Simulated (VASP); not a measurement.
# YS (P1) in VASP: single point with PBEsol+D3(BJ)

Aim: the single point of YS with PBEsol+D3(BJ).

Everything below comes from runs of VASP 6.6.1. Logs are shortened: lines on timing, memory, paths and dates and some standing lists are left out, and cuts for length are marked.

### Step 1. The cell of the first run

The typed cell holds 2 atoms: a = 3.914 Å, b = 3.929 Å, c = 3.834 Å, α = 58.74°, β = 58.63°, γ = 59.43°.

### Step 2. Single point, PBEsol+D3(BJ)

Contents of INCAR:

```
ALGO = Normal ; EDIFF = 1E-6
ENCUT = 520 ; GGA = PS
ISIF = 2 ; ISMEAR = 1
IVDW = 12 ; LASPH = T
LCHARG = F ; LREAL = F
LWAVE = F ; NBANDS = 16
NELM = 60 ; PREC = Accurate
SIGMA = 0.3
```

Contents of KPOINTS:

```
Automatic mesh
0
Gamma
  4 4 4
  0.5 0.5 0.5
```

Contents of POSCAR:

```
YS
1.0
    0.0287900000      2.7666600000      2.7678400000
    2.7780500000      0.0182500000      2.7783900000
    2.7111100000      2.7102600000      0.0851900000
Y S
1 1
Direct
    0.4934000000      0.4961300000      0.5049900000
    0.0108900000      0.9996100000      0.9949500000
```

Potentials or basis: VASP PAW PBE potentials, release 64 (Y_sv, S).

The run is started by

```bash
$ cat potpaw_PBE.64/Y_sv/POTCAR potpaw_PBE.64/S/POTCAR > POTCAR
$ mpirun -np 1 vasp_std > vasp.out
```

OUTCAR:

```text
EDIFF = 1E-6
   ENCUT = 520
   GGA = PS
   ISIF = 2
   ISMEAR = 1
   IVDW = 12
   LASPH = T
   LREAL = F
   NELM = 60
   PREC = Accurate
 IVDW          = 12

 ion  position               nearest neighbor table
   1  0.493  0.496  0.505-   2 2.67   2 2.71   2 2.72   2 2.75   2 2.75   2 2.79
   2  0.011  1.000  0.995-   1 2.67   1 2.71   1 2.72   1 2.75   1 2.75   1 2.79

  LATTYP: Found a triclinic cell.
 ALAT       =     3.7940259046
 B/A-ratio  =     1.0246250810
 C/A-ratio  =     1.0106504510
 COS(alpha) =     0.0003716139
 COS(beta)  =     0.4736526313
 COS(gamma) =     0.5085803647

  Lattice vectors:

 A1 = (  -2.6823200000,   0.0564000000,   2.6826500000)
 A2 = (  -2.7492600000,   2.7484100000,  -0.0105500000)
 A3 = (  -2.7111100000,  -2.7102600000,  -0.0851900000)

Analysis of symmetry for initial positions (statically):
=====================================================================
 Subroutine PRICEL returns:
 Original cell was already a primitive cell.

 Routine SETGRP: Setting up the symmetry group for a
 triclinic supercell.

 Subroutine GETGRP returns: Found  1 space group operations
 (whereof  1 operations were pure point group operations)
 out of a pool of  2 trial point group operations.

The static configuration has the point symmetry C_1 .

Analysis of symmetry for dynamics (positions and initial velocities):
=====================================================================
 Subroutine PRICEL returns:
 Original cell was already a primitive cell.

 Routine SETGRP: Setting up the symmetry group for a
 triclinic supercell.

 Subroutine GETGRP returns: Found  1 space group operations
 (whereof  1 operations were pure point group operations)
 out of a pool of  2 trial point group operations.

The dynamic configuration has the point symmetry C_1 .

 Subroutine INISYM returns: Found  1 space group operations
 (whereof  1 operations are pure point group operations),
 and found     1 'primitive' translations

----------------------------------------------------------------------------------------

                                     Primitive cell

  volume of cell :      40.6712

  direct lattice vectors                    reciprocal lattice vectors
     0.028790000  2.766660000  2.767840000    -0.185109025  0.179386406  0.183908064
     2.778050000  0.018250000  2.778390000     0.178649163 -0.184441759  0.182504888
[... 85 lines left out ...]
   EDIFF  = 0.1E-05   stopping-criterion for ELM
   LREAL  =      F    real-space projection
   EDIFFG = 0.1E-04   stopping-criterion for IOM
   NSW    =      0    number of steps for IOM
   IBRION =     -1    ionic relax: 0-MD 1-quasi-New 2-CG
   NFREE  =      0    steps in history (QN), initial steepest desc. (CG)
   ISIF   =      2    stress and relaxation
   ISYM   =      2    0-nonsym 1-usesym 2-fastsym
   POTIM  = 0.5000    time-step for ionic-motion
   TEBEG  =    0.0;   TEEND  =   0.0 temperature during run
   PSTRESS=    0.0 pullay stress
   NELECT =      17.0000    total number of electrons
   NUPDOWN=      -1.0000    fix difference up-down
   EMIN   =  10.00;   EMAX   =-10.00  energy-range for DOS
   EFERMI =   0.00;   METHOD = LEGACY
   ISMEAR =     1;   SIGMA  =   0.30  broadening in eV -4-tet -1-fermi 0-gaus
   EFERMI_NEDOS =   21; number of points for ismear=-14 and -15
   IALGO  =     38    algorithm
   IMIX   =      4    mixing-type and parameters
     AMIX     =   0.40;   BMIX     =  1.00
     AMIX_MAG =   1.60;   BMIX_MAG =  1.00
  volume/ion in A,a.u.               =      20.34       137.23
  Fermi-wavevector in a.u.,A,eV,Ry     =   1.224040  2.313100 20.385245  1.498273
  Thomas-Fermi vector in A             =   2.359129
   LORBIT       =      0    0 simple, 1 ext, 2 COOP (PROOUT), +10 PAW based schemes
   GGA     = PS    functional components
   LHFCALC =     F    Hartree Fock is set to
   AEXX    =    0.0000 exact exchange contribution
   IVDW    =    12    specifies the selected vdW correction
   LEPSILON=     F    determine dielectric tensor
   LRPA    =     F    only Hartree local field effects (RPA)
 non-spin polarized calculation
 Methfessel and Paxton  Order N= 1 SIGMA  =   0.30
  energy-cutoff  :      520.00
  volume of cell :       40.67
 maximum number of plane-waves:      1108
 NGX is ok and might be reduce to    30
   NGX = 15   NGY = 15   NGZ = 15

 number of electron      17.0000000 magnetization

 Free energy of the ion-electron system (eV)
  ---------------------------------------------------
  ext. energy  EPLUGINS =         0.00000000
  ---------------------------------------------------
  free energy    TOTEN  =       -15.40232136 eV

  energy without entropy =      -15.38745683  energy(sigma->0) =      -15.39736651

 E-fermi :   6.8783     XC(G=0): -10.7540

 val. band max:        6.8223544530   @ k =  -0.3750   0.1250   0.3750
 cond. band min:       6.8912185031   @ k =   0.1250   0.1250   0.1250
 fundamental gap:      0.0688640501
 Fermi energy:         6.8783119101

 k-point     1 :       0.1250    0.1250    0.1250
  band No.  band energies     occupation
      1     -36.3305      2.00000
      2     -16.3779      2.00000
      3     -16.2997      2.00000
      4     -16.2928      2.00000
      5      -8.1048      2.00000
      6       2.5480      2.00000
[... 433 lines left out ...]
      3     -16.4638      2.00000
      4     -16.4053      2.00000
      5      -7.5285      2.00000
      6       1.1938      2.00000
[... 8 lines left out ...]
     15      14.1952      0.00000
     16      16.7655      0.00000

 [... further k-points ...]

------------------------ aborting loop because EDIFF is reached ----------------------------------------

 Edisp (eV)   -0.81696

 E8    (eV) :    -0.5620

  FORCE on cell =-STRESS in cart. coord.  units (eV):
  Direction    XX          YY          ZZ          XY          YZ          ZX
  --------------------------------------------------------------------------------------
  -------------------------------------------------------------------------------------
  Total      -0.77332    -0.73330    -0.73582    -0.09358    -0.27102    -0.25897
  in kB     -30.46361   -28.88701   -28.98656    -3.68634   -10.67647   -10.20183
  external pressure =      -29.45 kB  Pullay stress =        0.00 kB

 VOLUME and BASIS-vectors are now :
 -----------------------------------------------------------------------------
  energy-cutoff  :      520.00
  volume of cell :       40.67
      direct lattice vectors                 reciprocal lattice vectors
     0.028790000  2.766660000  2.767840000    -0.185109025  0.179386406  0.183908064
     2.778050000  0.018250000  2.778390000     0.178649163 -0.184441759  0.182504888
     2.711110000  2.710260000  0.085190000     0.187758144  0.187090858 -0.188964084

 POSITION                                       TOTAL-FORCE (eV/Angst)
 -----------------------------------------------------------------------------------
      2.76156      2.74278      2.78711        -0.100069      0.174982      0.455349
      5.47470      2.74494      2.89221         0.100069     -0.174982     -0.455349
 -----------------------------------------------------------------------------------
    total drift:                               -0.000002      0.000058      0.000001

  FREE ENERGIE OF THE ION-ELECTRON SYSTEM (eV)
  ---------------------------------------------------
  free  energy   TOTEN  =       -16.2192857151 eV

  energy  without entropy=      -16.2044211860  energy(sigma->0) =      -16.21433087
```

OSZICAR:

```text
N       E                     dE             d eps       ncg     rms          rms(c)
DAV:   1     0.588936841238E+02    0.58894E+02   -0.78333E+03  1024   0.965E+02
DAV:   2    -0.121942868452E+02   -0.71088E+02   -0.67186E+02  1400   0.218E+02
DAV:   3    -0.160451583763E+02   -0.38509E+01   -0.38250E+01  1592   0.376E+01
DAV:   4    -0.161475141889E+02   -0.10236E+00   -0.10231E+00  1240   0.551E+00
DAV:   5    -0.161496859372E+02   -0.21717E-02   -0.21717E-02  1448   0.663E-01    0.277E+01
DAV:   6    -0.154642162350E+02    0.68547E+00   -0.92498E-01  1272   0.618E+00    0.201E+01
DAV:   7    -0.154165456856E+02    0.47671E-01   -0.43506E-01  1568   0.415E+00    0.590E+00
DAV:   8    -0.154033189375E+02    0.13227E-01   -0.93682E-02  1208   0.193E+00    0.502E-01
DAV:   9    -0.154024183965E+02    0.90054E-03   -0.69219E-03  1168   0.556E-01    0.210E-01
DAV:  10    -0.154023249951E+02    0.93401E-04   -0.34024E-04  1320   0.156E-01    0.149E-01
DAV:  11    -0.154023282485E+02   -0.32534E-05   -0.15705E-04  1304   0.871E-02    0.111E-01
DAV:  12    -0.154023212763E+02    0.69722E-05   -0.29373E-05  1240   0.410E-02    0.337E-02
DAV:  13    -0.154023213578E+02   -0.81547E-07   -0.15844E-06  1088   0.983E-03
   1 F= -.16219286E+02 E0= -.16214331E+02  d E =-.148645E-01
```

Run time: 65 s. Hardware: 1 thread of AMD EPYC 7R43 (Zen 3), shared host; peak memory 0.16 GiB.

Results:

| Item | Value |
| --- | --- |
| Free energy | -16.2193 eV |
| Pressure | -2.9 GPa |
| Largest force | 0.498 eV/Å |
| Band gap on the k mesh | zero (an odd number of electrons rules out a gap without spin polarisation) |
| Dispersion energy per atom | -0.408 eV |

Forces in eV/Å, atoms in the order of the input:
```
Y   -0.100  0.175  0.455
S    0.100 -0.175 -0.455
```

Levels at points of the mesh, in eV from the Fermi level:
| k point | band 4 | band 5 | band 6 | band 7 | band 8 | band 9 | band 10 | band 11 | band 12 | band 13 |
| --- | --- | --- | --- | --- | --- | --- | --- | --- | --- | --- |
| (0.12, 0.12, 0.12) | -23.17 | -14.98 | -4.33 | -3.87 | -3.71 | -0.16 | 0.01 | 0.33 | 1.37 | 1.40 |

Caveat: the k points lie up to 0.51 Å⁻¹ apart, too coarse for converged energies and pressures of a metal; the PAW data sets were made with another functional, which shifts forces and pressure a little; an odd number of electrons without spin polarisation forces a metal; a magnetic or distorted state may lie lower.

The gap in the log of VASP goes by the Fermi energy; the results here count the filled bands.